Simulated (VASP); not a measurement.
# LaAs (Fm-3m) in VASP: notebook

LaAs is run at these levels: PBEsol; tasks: single point.

Everything below comes from runs of VASP 6.6.1. Logs are shortened: lines on timing, memory, paths and dates and some standing lists are left out, and cuts for length are marked.

**1. The cell of the first run**

Symmetry: Fm-3m, No. 225, cubic system. The conventional cell has a = 5.078 Å, b = 5.078 Å, c = 5.078 Å, α = 90.00°, β = 90.00°, γ = 90.00°. Within 3.4 Å of La (site symmetry m-3m) lie 6 As at 2.54 Å. Within 3.4 Å of As (site symmetry m-3m) lie 6 La at 2.54 Å.

**2. Single point, PBEsol (16.37 Å³/atom)**

INCAR

```
PREC = Accurate
ENCUT = 520
EDIFF = 1E-6
ISMEAR = -1
SIGMA = 0.05
LREAL = F
LASPH = T
NELM = 60
ALGO = Normal
ISIF = 2
LWAVE = F
LCHARG = T
GGA = PS
LELF = T
LVHAR = T
NBANDS = 15
```

KPOINTS

```
regular mesh
0
Gamma
  10 10 10
```

POSCAR

```
LaAs
1.0
    0.0000000000      2.5391459303      2.5391459303
    2.5391459303      0.0000000000      2.5391459303
    2.5391459303      2.5391459303      0.0000000000
La As
1 1
Direct
    0.0000000000      0.0000000000      0.0000000000
    0.5000000000      0.5000000000      0.5000000000
```

Potentials or basis: VASP PAW PBE potentials, release 64 (La, As).

Started as:

```console
cat potpaw_PBE.64/La/POTCAR potpaw_PBE.64/As/POTCAR > POTCAR
mpirun -np 1 vasp_std > vasp.out
```

OUTCAR:

```text
PREC = Accurate
   ENCUT = 520
   EDIFF = 1E-6
   ISMEAR = -1
   LREAL = F
   LASPH = T
   NELM = 60
   ISIF = 2
   GGA = PS

 ion  position               nearest neighbor table
   1  0.000  0.000  0.000-   2 2.54   2 2.54   2 2.54   2 2.54   2 2.54   2 2.54
   2  0.500  0.500  0.500-   1 2.54   1 2.54   1 2.54   1 2.54   1 2.54   1 2.54

  LATTYP: Found a face centered cubic cell.
 ALAT       =     5.0782918606

  Lattice vectors:

 A1 = (   0.0000000000,   2.5391459303,   2.5391459303)
 A2 = (   2.5391459303,   0.0000000000,   2.5391459303)
 A3 = (   2.5391459303,   2.5391459303,   0.0000000000)

Analysis of symmetry for initial positions (statically):
=====================================================================
 Subroutine PRICEL returns:
 Original cell was already a primitive cell.

 Routine SETGRP: Setting up the symmetry group for a
 face centered cubic supercell.

 Subroutine GETGRP returns: Found 48 space group operations
 (whereof 48 operations were pure point group operations)
 out of a pool of 48 trial point group operations.

The static configuration has the point symmetry O_h .

Analysis of symmetry for dynamics (positions and initial velocities):
=====================================================================
 Subroutine PRICEL returns:
 Original cell was already a primitive cell.

 Routine SETGRP: Setting up the symmetry group for a
 face centered cubic supercell.

 Subroutine GETGRP returns: Found 48 space group operations
 (whereof 48 operations were pure point group operations)
 out of a pool of 48 trial point group operations.

The dynamic configuration has the point symmetry O_h .

 Subroutine INISYM returns: Found 48 space group operations
 (whereof 48 operations are pure point group operations),
 and found     1 'primitive' translations

----------------------------------------------------------------------------------------

                                     Primitive cell

  volume of cell :      32.7411

  direct lattice vectors                    reciprocal lattice vectors
     0.000000000  2.539145930  2.539145930    -0.196916606  0.196916606  0.196916606
     2.539145930  0.000000000  2.539145930     0.196916606 -0.196916606  0.196916606
     2.539145930  2.539145930  0.000000000     0.196916606  0.196916606 -0.196916606

  length of vectors
     3.590894611  3.590894611  3.590894611     0.341069567  0.341069567  0.341069567

  position of ions in fractional coordinates (direct lattice)
     0.000000000  0.000000000  0.000000000
     0.500000000  0.500000000  0.500000000

  ion indices of the primitive-cell ions
   primitive index   ion index
                 1           1
                 2           2

----------------------------------------------------------------------------------------

 KPOINTS: regular mesh

Automatic generation of k-mesh.
 Grid dimensions read from file:
 generate k-points for:   10   10   10

 Generating k-lattice:

  Cartesian coordinates                     Fractional coordinates (reciprocal lattice)
    -0.019691661  0.019691661  0.019691661     0.100000000  0.000000000  0.000000000
     0.019691661 -0.019691661  0.019691661     0.000000000  0.100000000  0.000000000
     0.019691661  0.019691661 -0.019691661     0.000000000  0.000000000  0.100000000

  Length of vectors
     0.034106957  0.034106957  0.034106957

  Shift w.r.t. Gamma in fractional coordinates (k-lattice)
     0.000000000  0.000000000  0.000000000

 Subroutine IBZKPT returns following result:
 ===========================================

 Found     47 irreducible k-points:

 Following reciprocal coordinates:
            Coordinates               Weight
  0.000000  0.000000  0.000000      1.000000
  0.100000  0.000000  0.000000      8.000000
  0.200000  0.000000  0.000000      8.000000
  0.300000  0.000000  0.000000      8.000000
  0.400000  0.000000  0.000000      8.000000
  0.500000  0.000000  0.000000      4.000000
[... 16 lines left out ...]
  0.300000  0.300000  0.000000      6.000000
  0.400000  0.300000  0.000000     24.000000
 [... further k-points ...]
   k-points           NKPTS =     47   k-points in BZ     NKDIM =     47   number of bands    NBANDS=     15
   number of dos      NEDOS =    301   number of ions     NIONS =      2
   total plane-waves  NPLWV =  21952
   dimension x,y,z NGX =    28 NGY =   28 NGZ =   28
   dimension x,y,z NGXF=    56 NGYF=   56 NGZF=   56
   ions per type =               1   1
   NGX,Y,Z   is equivalent  to a cutoff of  12.96, 12.96, 12.96 a.u.
   NGXF,Y,Z  is equivalent  to a cutoff of  25.93, 25.93, 25.93 a.u.
 SYSTEM =  unknown system
   PREC   = accura    normal or accurate (medium, high low for compatibility)
   ISTART =      0    job   : 0-new  1-cont  2-samecut
   ICHARG =      2    charge: 1-file 2-atom 10-const
   ISPIN  =      1    spin polarized calculation?
   LNONCOLLINEAR =      F non collinear calculations
   LSORBIT =      F    spin-orbit coupling
   LASPH  =      T    aspherical Exc in radial PAW
   ENCUT  =  520.0 eV  38.22 Ry    6.18 a.u.   6.68  6.68  6.68*2*pi/ulx,y,z
   NELM   =     60;   NELMIN=  2; NELMDL= -5     # of ELM steps
   EDIFF  = 0.1E-05   stopping-criterion for ELM
   LREAL  =      F    real-space projection
   EDIFFG = 0.1E-04   stopping-criterion for IOM
   NSW    =      0    number of steps for IOM
   IBRION =     -1    ionic relax: 0-MD 1-quasi-New 2-CG
   NFREE  =      0    steps in history (QN), initial steepest desc. (CG)
   ISIF   =      2    stress and relaxation
   ISYM   =      2    0-nonsym 1-usesym 2-fastsym
   POTIM  = 0.5000    time-step for ionic-motion
   TEBEG  =    0.0;   TEEND  =   0.0 temperature during run
   PSTRESS=    0.0 pullay stress
   NELECT =      16.0000    total number of electrons
   NUPDOWN=      -1.0000    fix difference up-down
   EMIN   =  10.00;   EMAX   =-10.00  energy-range for DOS
   EFERMI =   0.00;   METHOD = LEGACY
   ISMEAR =    -1;   SIGMA  =   0.05  broadening in eV -4-tet -1-fermi 0-gaus
   EFERMI_NEDOS =   21; number of points for ismear=-14 and -15
   IALGO  =     38    algorithm
   IMIX   =      4    mixing-type and parameters
     AMIX     =   0.40;   BMIX     =  1.00
     AMIX_MAG =   1.60;   BMIX_MAG =  1.00
  volume/ion in A,a.u.               =      16.37       110.47
  Fermi-wavevector in a.u.,A,eV,Ry     =   1.289488  2.436778 22.623471  1.662778
  Thomas-Fermi vector in A             =   2.421377
   LORBIT       =      0    0 simple, 1 ext, 2 COOP (PROOUT), +10 PAW based schemes
   GGA     = PS    functional components
   LHFCALC =     F    Hartree Fock is set to
   AEXX    =    0.0000 exact exchange contribution
   IVDW    =     0    specifies the selected vdW correction
   LEPSILON=     F    determine dielectric tensor
   LRPA    =     F    only Hartree local field effects (RPA)
 non-spin polarized calculation
  energy-cutoff  :      520.00
  volume of cell :       32.74
 maximum number of plane-waves:       903
   NGX = 13   NGY = 13   NGZ = 13

 number of electron      15.9999999 magnetization

 Free energy of the ion-electron system (eV)
  ---------------------------------------------------
  ext. energy  EPLUGINS =         0.00000000
  ---------------------------------------------------
  free energy    TOTEN  =        -7.97311714 eV

  energy without entropy =       -7.96239727  energy(sigma->0) =       -7.96775720

 E-fermi :  13.0315     XC(G=0): -12.4596

 val. band max:       13.0303387486   @ k =   0.4000   0.2000   0.0000
 cond. band min:      13.0434640836   @ k =  -0.4000   0.4000   0.1000
 fundamental gap:      0.0131253350
 Fermi energy:        13.0315354917

 k-point     1 :       0.0000    0.0000    0.0000
  band No.  band energies     occupation
      1     -18.5490      2.00000
      2      -1.5479      2.00000
      3      -1.5479      2.00000
      4      -1.5479      2.00000
      5       1.8000      2.00000
      6      12.6300      1.99935
      7      12.6300      1.99935
      8      12.6300      1.99935
      9      13.5187      0.00012
     10      13.5187      0.00012
     11      13.5187      0.00012
     12      15.6145      0.00000
     13      15.6145      0.00000
     14      15.6271      0.00000
     15      17.9988      0.00000

 k-point     2 :       0.1000    0.0000    0.0000
  band No.  band energies     occupation
      1     -18.4999      2.00000
      2      -2.1969      2.00000
      3      -1.5596      2.00000
      4      -1.5596      2.00000
      5       2.4736      2.00000
      6      11.8396      2.00000
      7      11.9293      2.00000
      8      11.9293      2.00000
      9      13.6538      0.00001
     10      13.8013      0.00000
     11      13.8013      0.00000
     12      16.1496      0.00000
     13      16.2078      0.00000
     14      16.2078      0.00000
     15      18.0037      0.00000

 k-point     3 :       0.2000    0.0000    0.0000
  band No.  band energies     occupation
      1     -18.3676      2.00000
      2      -3.3709      2.00000
      3      -1.5890      2.00000
      4      -1.5890      2.00000
      5       3.7149      2.00000
      6      10.5432      2.00000
      7      10.8095      2.00000
      8      10.8095      2.00000
      9      13.8463      0.00000
     10      14.4600      0.00000
     11      14.4600      0.00000
     12      16.9978      0.00000
     13      16.9978      0.00000
     14      17.0033      0.00000
     15      18.0164      0.00000

 k-point     4 :       0.3000    0.0000    0.0000
  band No.  band energies     occupation
      1     -18.1953      2.00000
      2      -4.4397      2.00000
      3      -1.6227      2.00000
      4      -1.6227      2.00000
      5       4.9016      2.00000
      6       9.2986      2.00000
      7       9.8707      2.00000
      8       9.8707      2.00000
      9      14.4040      0.00000
     10      15.3649      0.00000
     11      15.3649      0.00000
     12      17.3934      0.00000
     13      17.3934      0.00000
     14      17.5750      0.00000
     15      18.0323      0.00000
[... 307 lines left out ...]
 k-point    22 :      -0.2000    0.2000    0.0000
  band No.  band energies     occupation
      1     -18.1365      2.00000
      2      -4.2535      2.00000
      3      -2.4613      2.00000
      4      -1.5313      2.00000
      5       4.8936      2.00000
      6       8.7859      2.00000
      7       9.5595      2.00000
      8      11.4539      2.00000
      9      14.7020      0.00000
     10      14.7577      0.00000
     11      16.5225      0.00000
     12      16.7748      0.00000
     13      17.5428      0.00000
     14      17.5781      0.00000
     15      17.9467      0.00000

 k-point    23 :       0.3000    0.3000    0.0000
  band No.  band energies     occupation
      1     -18.0789      2.00000
      2      -3.8462      2.00000
      3      -2.3027      2.00000
      4      -2.3027      2.00000
      5       2.7802      2.00000
      6      10.6040      2.00000
      7      10.9526      2.00000
      8      12.7568      1.99182
      9      12.7568      1.99182
     10      16.4110      0.00000
     11      16.7466      0.00000
     12      16.7466      0.00000
     13      17.1248      0.00000
     14      17.5287      0.00000
     15      18.0400      0.00000

 k-point    24 :       0.4000    0.3000    0.0000
  band No.  band energies     occupation
      1     -17.9630      2.00000
      2      -4.1524      2.00000
      3      -2.5390      2.00000
      4      -2.3982      2.00000
      5       2.4080      2.00000
      6      10.7274      2.00000
      7      11.5408      2.00000
      8      12.4852      1.99996
      9      13.0044      1.26534
     10      16.7570      0.00000
     11      16.9350      0.00000
     12      17.0749      0.00000
     13      17.2279      0.00000
     14      17.6985      0.00000
     15      17.9869      0.00000

 [... further k-points ...]

------------------------ aborting loop because EDIFF is reached ----------------------------------------

  FORCE on cell =-STRESS in cart. coord.  units (eV):
  Direction    XX          YY          ZZ          XY          YZ          ZX
  --------------------------------------------------------------------------------------
  -------------------------------------------------------------------------------------
  Total       22.7618448     22.7618448     22.7618448     -0.0000000      0.0000000     -0.0000000
  in kB     1113.8457712   1113.8457712   1113.8457712     -0.0000000      0.0000000     -0.0000000
  external PRESSURE =    1113.8457712 kB  Pullay stress =       0.0000000 kB

 VOLUME and BASIS-vectors are now :
 -----------------------------------------------------------------------------
  energy-cutoff  :      520.00
  volume of cell :       32.74
      direct lattice vectors                 reciprocal lattice vectors
     0.000000000  2.539145930  2.539145930    -0.196916606  0.196916606  0.196916606
     2.539145930  0.000000000  2.539145930     0.196916606 -0.196916606  0.196916606
     2.539145930  2.539145930  0.000000000     0.196916606  0.196916606 -0.196916606

 POSITION                                       TOTAL-FORCE (eV/Angst)
 -----------------------------------------------------------------------------------
      0.00000      0.00000      0.00000        -0.000000      0.000000      0.000000
      2.53915      2.53915      2.53915         0.000000     -0.000000     -0.000000
 -----------------------------------------------------------------------------------
    total drift:                               -0.000000      0.000000      0.000000

  FREE ENERGIE OF THE ION-ELECTRON SYSTEM (eV)
  ---------------------------------------------------
  free  energy   TOTEN  =        -7.9731171351 eV

  energy  without entropy=       -7.9623972673  energy(sigma->0) =       -7.96775720
```

Wall time 24 s (1 thread of Intel Xeon Platinum 8375C at 2.90GHz (Ice Lake), shared host); peak memory 0.19 GiB.

What came out:

```yaml
Free_energy: -7.9731 eV
Pressure: 111.4 GPa
Band_gap_on_the_k_mesh: zero (bands 8 and 9 overlap by 1.48 eV)
```

Levels at points of the mesh, in eV from the Fermi level:
```tsv
k point	band 6	band 7	band 8	band 9	band 10	band 11
(0.00, 0.00, 0.00)	-0.40	-0.40	-0.40	0.49	0.49	0.49
(0.50, 0.00, 0.00)	-5.33	-3.97	-3.97	2.81	3.50	3.50
(0.50, 0.50, 0.00)	-2.80	0.51	0.51	1.23	3.91	4.09
```

Caveat: the cell differs from its parent crystal (volume scaled by 0.55); the PAW data sets were made with another functional, which shifts forces and pressure a little; spin-orbit coupling is left out, which moves the levels of the heavy elements.

**3. Single point, PBEsol (16.37 Å³/atom)**

INCAR

```
SYSTEM = LaAs
PREC = Accurate
ENCUT = 520
EDIFF = 1E-6
ISMEAR = -1
SIGMA = 0.05
LREAL = .FALSE.
LASPH = .TRUE.
NELM = 100
ALGO = Normal
ISIF = 2
LWAVE = .FALSE.
LCHARG = .FALSE.
GGA = PS
NBANDS = 15
```

KPOINTS

```
Automatic mesh
0
G
  10 10 10
  0 0 0
```

POSCAR is that of step 2.

Potentials or basis: VASP PAW PBE potentials, release 64 (La, As).

Started as:

```console
cat potpaw_PBE.64/La/POTCAR potpaw_PBE.64/As/POTCAR > POTCAR
mpirun -np 1 vasp_std > vasp.out
```

Run time: 24 s. Hardware: 1 thread of Intel Xeon Platinum 8375C at 2.90GHz (Ice Lake), shared host; peak memory 0.19 GiB.

It converged, with:

* Free energy: -7.9731 eV
* Pressure: 111.4 GPa
* Band gap on the k mesh: zero (bands 8 and 9 overlap by 1.48 eV)

Levels at points of the mesh, in eV from the Fermi level:
```
           k point  band 6  band 7  band 8  band 9  band 10  band 11
(0.00, 0.00, 0.00)   -0.40   -0.40   -0.40    0.49     0.49     0.49
(0.50, 0.00, 0.00)   -5.33   -3.97   -3.97    2.81     3.50     3.50
(0.50, 0.50, 0.00)   -2.80    0.51    0.51    1.23     3.91     4.09
```

Caveat: the cell differs from its parent crystal (volume scaled by 0.55); the PAW data sets were made with another functional, which shifts forces and pressure a little; spin-orbit coupling is left out, which moves the levels of the heavy elements.

**4. Single point, PBEsol (17.86 Å³/atom)**

INCAR

```
PREC = Accurate
ENCUT = 520
EDIFF = 1E-7
ISMEAR = -1
SIGMA = 0.05
LREAL = F
LASPH = T
NELM = 80
ALGO = Normal
ISIF = 2
LWAVE = F
LCHARG = F
GGA = PS
NBANDS = 15
```

KPOINTS

```
Automatic mesh
0
Gamma
  10 10 10
```

POSCAR

```
LaAs
1.0
    0.0000000000      2.6138691822      2.6138691822
    2.6138691822      0.0000000000      2.6138691822
    2.6138691822      2.6138691822      0.0000000000
La As
1 1
Direct
    0.0000000000      0.0000000000      0.0000000000
    0.5000000000      0.5000000000      0.5000000000
```

Started as:

```console
cat potpaw_PBE.64/La/POTCAR potpaw_PBE.64/As/POTCAR > POTCAR
mpirun -np 1 vasp_std > vasp.out
```

Run time: 32 s. Hardware: 1 thread of Intel Xeon Platinum 8375C at 2.90GHz (Ice Lake), shared host; peak memory 0.19 GiB.

It converged, with:

* Free energy: -9.7606 eV
* Pressure: 81.6 GPa
* Band gap on the k mesh: zero (bands 8 and 9 overlap by 0.93 eV)

Levels at points of the mesh, in eV from the Fermi level:
```csv
k point,band 6,band 7,band 8,band 9,band 10,band 11
"(0.00, 0.00, 0.00)",-0.20,-0.20,-0.20,0.84,0.84,0.84
"(0.50, 0.00, 0.00)",-4.90,-3.45,-3.45,2.86,3.57,3.57
"(0.50, 0.50, 0.00)",-2.19,0.40,0.40,0.64,3.94,4.07
```

Caveat: the cell differs from its parent crystal (volume scaled by 0.6); the PAW data sets were made with another functional, which shifts forces and pressure a little; spin-orbit coupling is left out, which moves the levels of the heavy elements.
